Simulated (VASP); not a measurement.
# BiClO (P4/nmm) in VASP: a series of runs

The runs below take BiClO through relaxation of shape and atoms at fixed volume, with PBEsol.

All numbers are computed with VASP 6.6.1; they aren't measurements. Logs are shortened: lines on timing, memory, paths and dates and some standing lists are left out, and cuts for length are marked.

### Step 1. The cell of the first run

The structure is tetragonal, space group P4/nmm (No. 129). The conventional cell has a = 3.827 Å, b = 3.827 Å, c = 7.112 Å, α = 90.00°, β = 90.00°, γ = 90.00°. Bi (site symmetry 4mm) has 4 O at 2.28 Å and 4 Cl at 3.00 Å within 3.0 Å. Cl (site symmetry 4mm) has 6 Bi at 3.00 to 3.78 Å and 4 O at 3.17 Å and 8 Cl at 3.40 to 3.83 Å within 3.9 Å. Within 3.0 Å of O (site symmetry -4m2) lie 4 Bi at 2.28 Å and 4 O at 2.71 Å.

### Step 2. Relaxation of shape and atoms at fixed volume, PBEsol (17.36 Å³/atom)

Contents of INCAR:

```
ALGO = Normal
EDIFF = 1E-7
EDIFFG = -0.01
ENCUT = 600
GGA = PS
IBRION = 2
ISIF = 4
ISMEAR = 0
LASPH = T
LCHARG = F
LREAL = F
LWAVE = F
NELM = 100
NSW = 50
PREC = Accurate
SIGMA = 0.02
```

Contents of KPOINTS:

```
k-points
0
Gamma
  6 6 4
```

Contents of POSCAR:

```
BiClO
1.0
    3.8269888119      0.0000000000      0.0000000000
    0.0000000000      3.8269888119      0.0000000000
    0.0000000000      0.0000000000      7.1124675468
Bi Cl O
2 2 2
Direct
    0.5000000000      0.0000000000      0.3247193740
    0.0000000000      0.5000000000      0.6752806260
    0.0000000000      0.5000000000      0.1442277694
    0.5000000000      0.0000000000      0.8557722306
    0.0000000000      0.0000000000      0.5000000000
    0.5000000000      0.5000000000      0.5000000000
```

Potentials or basis: VASP PAW PBE potentials, release 64 (Bi_d, Cl, O).

On the command line:

```sh
$ cat potpaw_PBE.64/Bi_d/POTCAR potpaw_PBE.64/Cl/POTCAR potpaw_PBE.64/O/POTCAR > POTCAR
$ mpirun -np 1 vasp_std > vasp.out
```

OUTCAR:

```text
EDIFF = 1E-7
   EDIFFG = -0.01
   ENCUT = 600
   GGA = PS
   IBRION = 2
   ISIF = 4
   ISMEAR = 0
   LASPH = T
   LREAL = F
   NELM = 100
   NSW = 50
   PREC = Accurate

 ion  position               nearest neighbor table
   1  0.500  0.000  0.325-   5 2.28   6 2.28   6 2.28   5 2.28   3 3.00   3 3.00   3 3.00   3 3.00
                             2 3.68   2 3.68   2 3.68   2 3.68
   2  0.000  0.500  0.675-   5 2.28   6 2.28   5 2.28   6 2.28   4 3.00   4 3.00   4 3.00   4 3.00
                             1 3.68   1 3.68   1 3.68   1 3.68
   3  0.000  0.500  0.144-   1 3.00   1 3.00   1 3.00   1 3.00
   4  0.500  0.000  0.856-   2 3.00   2 3.00   2 3.00   2 3.00
   5  0.000  0.000  0.500-   1 2.28   2 2.28   2 2.28   1 2.28
   6  0.500  0.500  0.500-   1 2.28   2 2.28   1 2.28   2 2.28

  LATTYP: Found a simple tetragonal cell.
 ALAT       =     3.8269888119
 C/A-ratio  =     1.8585023099

  Lattice vectors:

 A1 = (   3.8269888119,   0.0000000000,   0.0000000000)
 A2 = (   0.0000000000,   3.8269888119,   0.0000000000)
 A3 = (   0.0000000000,   0.0000000000,   7.1124675468)

Analysis of symmetry for initial positions (statically):
=====================================================================
 Subroutine PRICEL returns:
 Original cell was already a primitive cell.

 Routine SETGRP: Setting up the symmetry group for a
 simple tetragonal supercell.

 Subroutine GETGRP returns: Found 16 space group operations
 (whereof  8 operations were pure point group operations)
 out of a pool of 16 trial point group operations.

The static configuration has the point symmetry D_2d.
 The point group associated with its full space group is D_4h.

Analysis of symmetry for dynamics (positions and initial velocities):
=====================================================================
 Subroutine PRICEL returns:
 Original cell was already a primitive cell.

 Routine SETGRP: Setting up the symmetry group for a
 simple tetragonal supercell.

 Subroutine GETGRP returns: Found 16 space group operations
 (whereof  8 operations were pure point group operations)
 out of a pool of 16 trial point group operations.

The dynamic configuration has the point symmetry D_2d.
 The point group associated with its full space group is D_4h.

 Subroutine INISYM returns: Found 16 space group operations
 (whereof  8 operations are pure point group operations),
 and found     1 'primitive' translations

----------------------------------------------------------------------------------------

                                     Primitive cell

  volume of cell :     104.1681

  direct lattice vectors                    reciprocal lattice vectors
     3.826988812  0.000000000  0.000000000     0.261302044  0.000000000  0.000000000
     0.000000000  3.826988812  0.000000000     0.000000000  0.261302044  0.000000000
     0.000000000  0.000000000  7.112467547     0.000000000  0.000000000  0.140598181

  length of vectors
     3.826988812  3.826988812  7.112467547     0.261302044  0.261302044  0.140598181

  position of ions in fractional coordinates (direct lattice)
     0.500000000  0.000000000  0.324719374
     0.000000000  0.500000000  0.675280626
     0.000000000  0.500000000  0.144227769
     0.500000000  0.000000000  0.855772231
     0.000000000  0.000000000  0.500000000
     0.500000000  0.500000000  0.500000000

  ion indices of the primitive-cell ions
   primitive index   ion index
                 1           1
                 2           2
                 3           3
                 4           4
                 5           5
                 6           6

----------------------------------------------------------------------------------------

 KPOINTS: k-points

Automatic generation of k-mesh.
 Grid dimensions read from file:
 generate k-points for:    6    6    4

 Generating k-lattice:

  Cartesian coordinates                     Fractional coordinates (reciprocal lattice)
     0.043550341  0.000000000  0.000000000     0.166666667  0.000000000  0.000000000
     0.000000000  0.043550341  0.000000000     0.000000000  0.166666667  0.000000000
     0.000000000  0.000000000  0.035149545     0.000000000  0.000000000  0.250000000

  Length of vectors
     0.043550341  0.043550341  0.035149545

  Shift w.r.t. Gamma in fractional coordinates (k-lattice)
     0.000000000  0.000000000  0.000000000

 Subroutine IBZKPT returns following result:
 ===========================================

 Found     30 irreducible k-points:

 Following reciprocal coordinates:
            Coordinates               Weight
  0.000000  0.000000  0.000000      1.000000
  0.166667  0.000000  0.000000      4.000000
  0.333333  0.000000  0.000000      4.000000
  0.500000  0.000000  0.000000      2.000000
  0.166667  0.166667  0.000000      4.000000
  0.333333  0.166667  0.000000      8.000000
[... 16 lines left out ...]
  0.333333  0.000000  0.500000      4.000000
  0.500000  0.000000  0.500000      2.000000
 [... further k-points ...]
   k-points           NKPTS =     30   k-points in BZ     NKDIM =     30   number of bands    NBANDS=     33
   number of dos      NEDOS =    301   number of ions     NIONS =      6
   total plane-waves  NPLWV =  61440
   dimension x,y,z NGX =    32 NGY =   32 NGZ =   60
   dimension x,y,z NGXF=    64 NGYF=   64 NGZF=  120
   ions per type =               2   2   2
   NGX,Y,Z   is equivalent  to a cutoff of  13.90, 13.90, 14.02 a.u.
   NGXF,Y,Z  is equivalent  to a cutoff of  27.80, 27.80, 28.05 a.u.
 SYSTEM =  unknown system
   PREC   = accura    normal or accurate (medium, high low for compatibility)
   ISTART =      0    job   : 0-new  1-cont  2-samecut
   ICHARG =      2    charge: 1-file 2-atom 10-const
   ISPIN  =      1    spin polarized calculation?
   LNONCOLLINEAR =      F non collinear calculations
   LSORBIT =      F    spin-orbit coupling
   LASPH  =      T    aspherical Exc in radial PAW
   ENCUT  =  600.0 eV  44.10 Ry    6.64 a.u.   7.64  7.64 14.21*2*pi/ulx,y,z
   NELM   =    100;   NELMIN=  2; NELMDL= -5     # of ELM steps
   EDIFF  = 0.1E-06   stopping-criterion for ELM
   LREAL  =      F    real-space projection
   EDIFFG = -.1E-01   stopping-criterion for IOM
   NSW    =     50    number of steps for IOM
   IBRION =      2    ionic relax: 0-MD 1-quasi-New 2-CG
   NFREE  =      1    steps in history (QN), initial steepest desc. (CG)
   ISIF   =      4    stress and relaxation
   ISYM   =      2    0-nonsym 1-usesym 2-fastsym
   POTIM  = 0.5000    time-step for ionic-motion
   TEBEG  =    0.0;   TEEND  =   0.0 temperature during run
   PSTRESS=    0.0 pullay stress
   NELECT =      56.0000    total number of electrons
   NUPDOWN=      -1.0000    fix difference up-down
   EMIN   =  10.00;   EMAX   =-10.00  energy-range for DOS
   EFERMI =   0.00;   METHOD = LEGACY
   ISMEAR =     0;   SIGMA  =   0.02  broadening in eV -4-tet -1-fermi 0-gaus
   EFERMI_NEDOS =   21; number of points for ismear=-14 and -15
   IALGO  =     38    algorithm
   IMIX   =      4    mixing-type and parameters
     AMIX     =   0.40;   BMIX     =  1.00
     AMIX_MAG =   1.60;   BMIX_MAG =  1.00
  volume/ion in A,a.u.               =      17.36       117.16
  Fermi-wavevector in a.u.,A,eV,Ry     =   1.331147  2.515503 24.108867  1.771952
  Thomas-Fermi vector in A             =   2.460180
   LORBIT       =      0    0 simple, 1 ext, 2 COOP (PROOUT), +10 PAW based schemes
   GGA     = PS    functional components
   LHFCALC =     F    Hartree Fock is set to
   AEXX    =    0.0000 exact exchange contribution
   IVDW    =     0    specifies the selected vdW correction
   LEPSILON=     F    determine dielectric tensor
   LRPA    =     F    only Hartree local field effects (RPA)
 conjugate gradient relaxation of ions
 non-spin polarized calculation
 Gauss-broadening in eV      SIGMA  =   0.02
  energy-cutoff  :      600.00
  volume of cell :      104.17
 maximum number of plane-waves:      3524
 NGX is ok and might be reduce to    32
   NGX = 15   NGY = 15   NGZ = 29

--------------------------------------- Ionic step        1  -------------------------------------------

 number of electron      56.0000019 magnetization

 Free energy of the ion-electron system (eV)
  ---------------------------------------------------
  ext. energy  EPLUGINS =         0.00000000
  ---------------------------------------------------
  free energy    TOTEN  =       -30.78044325 eV

  energy without entropy =      -30.78044325  energy(sigma->0) =      -30.78044325

------------------------ aborting loop because EDIFF is reached ----------------------------------------

  FORCE on cell =-STRESS in cart. coord.  units (eV):
  Direction    XX          YY          ZZ          XY          YZ          ZX
  --------------------------------------------------------------------------------------
  -------------------------------------------------------------------------------------
  Total        3.6737092      3.6737092      3.2342134      0.0000000      0.0000000      0.0000000
  in kB       56.5041933     56.5041933     49.7444436      0.0000000      0.0000000      0.0000000
  external PRESSURE =      54.2509434 kB  Pullay stress =       0.0000000 kB
[... 265 lines left out ...]
  energy  without entropy=      -30.7974606966  energy(sigma->0) =      -30.79746070

--------------------------------------- Ionic step        8  -------------------------------------------

 number of electron      56.0000013 magnetization

 Free energy of the ion-electron system (eV)
  ---------------------------------------------------
  ext. energy  EPLUGINS =         0.00000000
  ---------------------------------------------------
  free energy    TOTEN  =       -30.79754475 eV

  energy without entropy =      -30.79754475  energy(sigma->0) =      -30.79754475

 E-fermi :   5.5922     XC(G=0): -10.9090

 val. band max:        5.4958620761   @ k =   0.3333   0.0000   0.5000
 cond. band min:       8.1433356958   @ k =   0.0000   0.0000   0.5000
 fundamental gap:      2.6474736197
 Fermi energy:         5.5921854955

 k-point     1 :       0.0000    0.0000    0.0000
  band No.  band energies     occupation
      1     -16.3183      2.00000
      2     -16.0899      2.00000
      3     -16.0864      2.00000
      4     -16.0864      2.00000
      5     -16.0732      2.00000
      6     -16.0343      2.00000
[... 853 lines left out ...]
     32      10.7949      0.00000
     33      11.2284      0.00000

 [... further k-points ...]

------------------------ aborting loop because EDIFF is reached ----------------------------------------

  FORCE on cell =-STRESS in cart. coord.  units (eV):
  Direction    XX          YY          ZZ          XY          YZ          ZX
  --------------------------------------------------------------------------------------
  -------------------------------------------------------------------------------------
  Total        2.5860371      2.5860371      2.5949824      0.0000000     -0.0000000      0.0000000
  in kB       39.7750427     39.7750427     39.9126266      0.0000000     -0.0000000      0.0000000
  external PRESSURE =      39.8209040 kB  Pullay stress =       0.0000000 kB
[... 21 lines left out ...]
  FREE ENERGIE OF THE ION-ELECTRON SYSTEM (eV)
  ---------------------------------------------------
  free  energy   TOTEN  =       -30.7975447475 eV

  energy  without entropy=      -30.7975447475  energy(sigma->0) =      -30.79754475

 reached required accuracy - stopping structural energy minimisation
```

Run time: 4.1 min. Hardware: 1 thread of Intel Xeon 6975P-C (Granite Rapids), shared host; peak memory 0.31 GiB.

What came out:

```
Free energy                  : -30.7975 eV
Energy gained by relaxing    : 2.9 meV/atom
Ionic steps                  : 8
Pressure after relaxing      : 4.0 GPa
Largest force after relaxing : 0.004 eV/Å
Band gap on the k mesh       : 2.65 eV (least direct gap 2.87 eV)
```

Forces on the atoms (eV/Å):
```
Bi   0.000  0.000 -0.004
Bi   0.000  0.000  0.004
Cl   0.000  0.000  0.001
Cl   0.000  0.000 -0.001
O    0.000  0.000  0.000
O    0.000  0.000  0.000
```

The path:
```tsv
step	energy change (eV)	largest force (eV/Å)	pressure (GPa)	volume (Å³)
1	0.0000	0.4404	5.43	104.17
2	-0.0117	0.1107	4.53	104.17
3	-0.0119	0.1141	4.39	104.17
4	-0.0150	0.0831	4.23	104.17
5	-0.0168	0.0376	4.02	104.17
6	-0.0169	0.0304	3.99	104.17
7	-0.0170	0.0173	3.99	104.17
8	-0.0171	0.0044	3.98	104.17
```

Final structure:
```xyz
6
Lattice="3.8492 0.0000 0.0000 0.0000 3.8492 0.0000 0.0000 0.0000 7.0306" Properties=species:S:1:pos:R:3 pbc="T T T"
Bi    1.9246    0.0000    2.2561
Bi    0.0000    1.9246    4.7745
Cl    3.8492    1.9246    0.9864
Cl    1.9246    0.0000    6.0441
O     0.0000    3.8492    3.5153
O     1.9246    1.9246    3.5153
```

Levels at points of the mesh, in eV from the valence-band top:
```csv
k point,band 25,band 26,band 27,band 28,band 29,band 30,band 31,band 32
"(0.00, 0.00, 0.00)",-1.31,-1.15,-1.15,-0.71,3.41,4.10,5.40,5.40
"(0.50, 0.00, 0.00)",-1.01,-1.01,-0.07,-0.07,4.61,4.61,5.16,5.16
"(0.50, 0.50, 0.00)",-0.67,-0.67,-0.59,-0.59,4.26,4.26,6.07,6.07
"(0.00, 0.00, 0.50)",-0.91,-0.91,-0.48,-0.22,2.65,3.13,5.51,5.51
"(0.50, 0.00, 0.50)",-0.71,-0.71,-0.13,-0.13,4.37,4.37,5.30,5.30
"(0.50, 0.50, 0.50)",-1.73,-1.73,-0.59,-0.59,4.68,4.68,6.37,6.37
```

Caveat: the PAW data sets were made with another functional, which shifts forces and pressure a little; spin-orbit coupling is left out, which moves the levels of the heavy elements. A k mesh can miss the band edges.

### Step 3. Relaxation of shape and atoms at fixed volume, PBEsol (17.92 Å³/atom)

This run uses another cell than the first one, of 17.92 Å³/atom.

INCAR, as its differences from that of step 2:

```diff
@@ -1,3 +1,3 @@
 ALGO = Normal
-EDIFF = 1E-7
+EDIFF = 1E-6
 EDIFFG = -0.01
@@ -12,3 +12,3 @@
 LWAVE = F
-NELM = 100
+NELM = 60
 NSW = 50
```

KPOINTS is that of step 2.

Contents of POSCAR:

```
BiClO
1.0
    3.8400734716      0.0000000000      0.0000000000
    0.0000000000      3.8400734716      0.0000000000
    0.0000000000      0.0000000000      7.2895294713
Bi Cl O
2 2 2
Direct
    0.5000000000      0.0000000000      0.3286935118
    0.0000000000      0.5000000000      0.6713064882
    0.0000000000      0.5000000000      0.1495137680
    0.5000000000      0.0000000000      0.8504862320
    0.0000000000      0.0000000000      0.5000000000
    0.5000000000      0.5000000000      0.5000000000
```

Potentials or basis: VASP PAW PBE potentials, release 64 (Bi_d, Cl, O).

On the command line:

```sh
$ cat potpaw_PBE.64/Bi_d/POTCAR potpaw_PBE.64/Cl/POTCAR potpaw_PBE.64/O/POTCAR > POTCAR
$ mpirun -np 1 vasp_std > vasp.out
```

It took 4 min on 1 thread of Intel Xeon 6975P-C (Granite Rapids), shared host; peak memory 0.31 GiB.

It converged, with:

```yaml
Free_energy: -30.8565 eV
Energy_gained_by_relaxing: 3.6 meV/atom
Ionic_steps: 8
Pressure_after_relaxing: 1.5 GPa
Largest_force_after_relaxing: 0.008 eV/Å
Band_gap_on_the_k_mesh: 2.61 eV (least direct gap 2.87 eV)
```

Forces on the atoms (eV/Å):
```
Bi   0.000  0.000 -0.008
Bi   0.000  0.000  0.008
Cl   0.000  0.000  0.003
Cl   0.000  0.000 -0.003
O    0.000  0.000  0.000
O    0.000  0.000  0.000
```

Step by step:
```tsv
step	energy change (eV)	largest force (eV/Å)	pressure (GPa)	volume (Å³)
1	0.0000	0.4364	3.39	107.49
2	-0.0123	0.1279	2.51	107.49
3	-0.0128	0.1350	2.29	107.49
4	-0.0171	0.1080	2.06	107.49
5	-0.0209	0.0439	1.59	107.49
6	-0.0213	0.0229	1.55	107.49
7	-0.0215	0.0125	1.50	107.49
8	-0.0215	0.0079	1.55	107.49
```

Final structure:
```xyz
6
Lattice="3.8703 0.0000 0.0000 0.0000 3.8703 0.0000 0.0000 0.0000 7.1763" Properties=species:S:1:pos:R:3 pbc="T T T"
Bi    1.9351    0.0000    2.3273
Bi    0.0000    1.9351    4.8490
Cl    0.0000    1.9351    1.0322
Cl    1.9351    0.0000    6.1441
O     0.0000    3.8703    3.5881
O     1.9351    1.9351    3.5881
```

Levels at points of the mesh, in eV from the valence-band top:
```tsv
k point	band 26	band 27	band 28	band 29	band 30	band 31
(0.00, 0.00, 0.00)	-1.08	-1.08	-0.72	3.25	3.94	5.38
(0.50, 0.00, 0.00)	-0.94	-0.05	-0.05	4.60	4.60	5.19
(0.50, 0.50, 0.00)	-0.67	-0.57	-0.57	4.19	4.19	5.95
(0.00, 0.00, 0.50)	-0.83	-0.42	-0.26	2.61	3.05	5.44
(0.50, 0.00, 0.50)	-0.68	-0.08	-0.08	4.37	4.37	5.30
(0.50, 0.50, 0.50)	-1.56	-0.57	-0.57	4.61	4.61	6.21
```

Caveat: the PAW data sets were made with another functional, which shifts forces and pressure a little; spin-orbit coupling is left out, which moves the levels of the heavy elements.
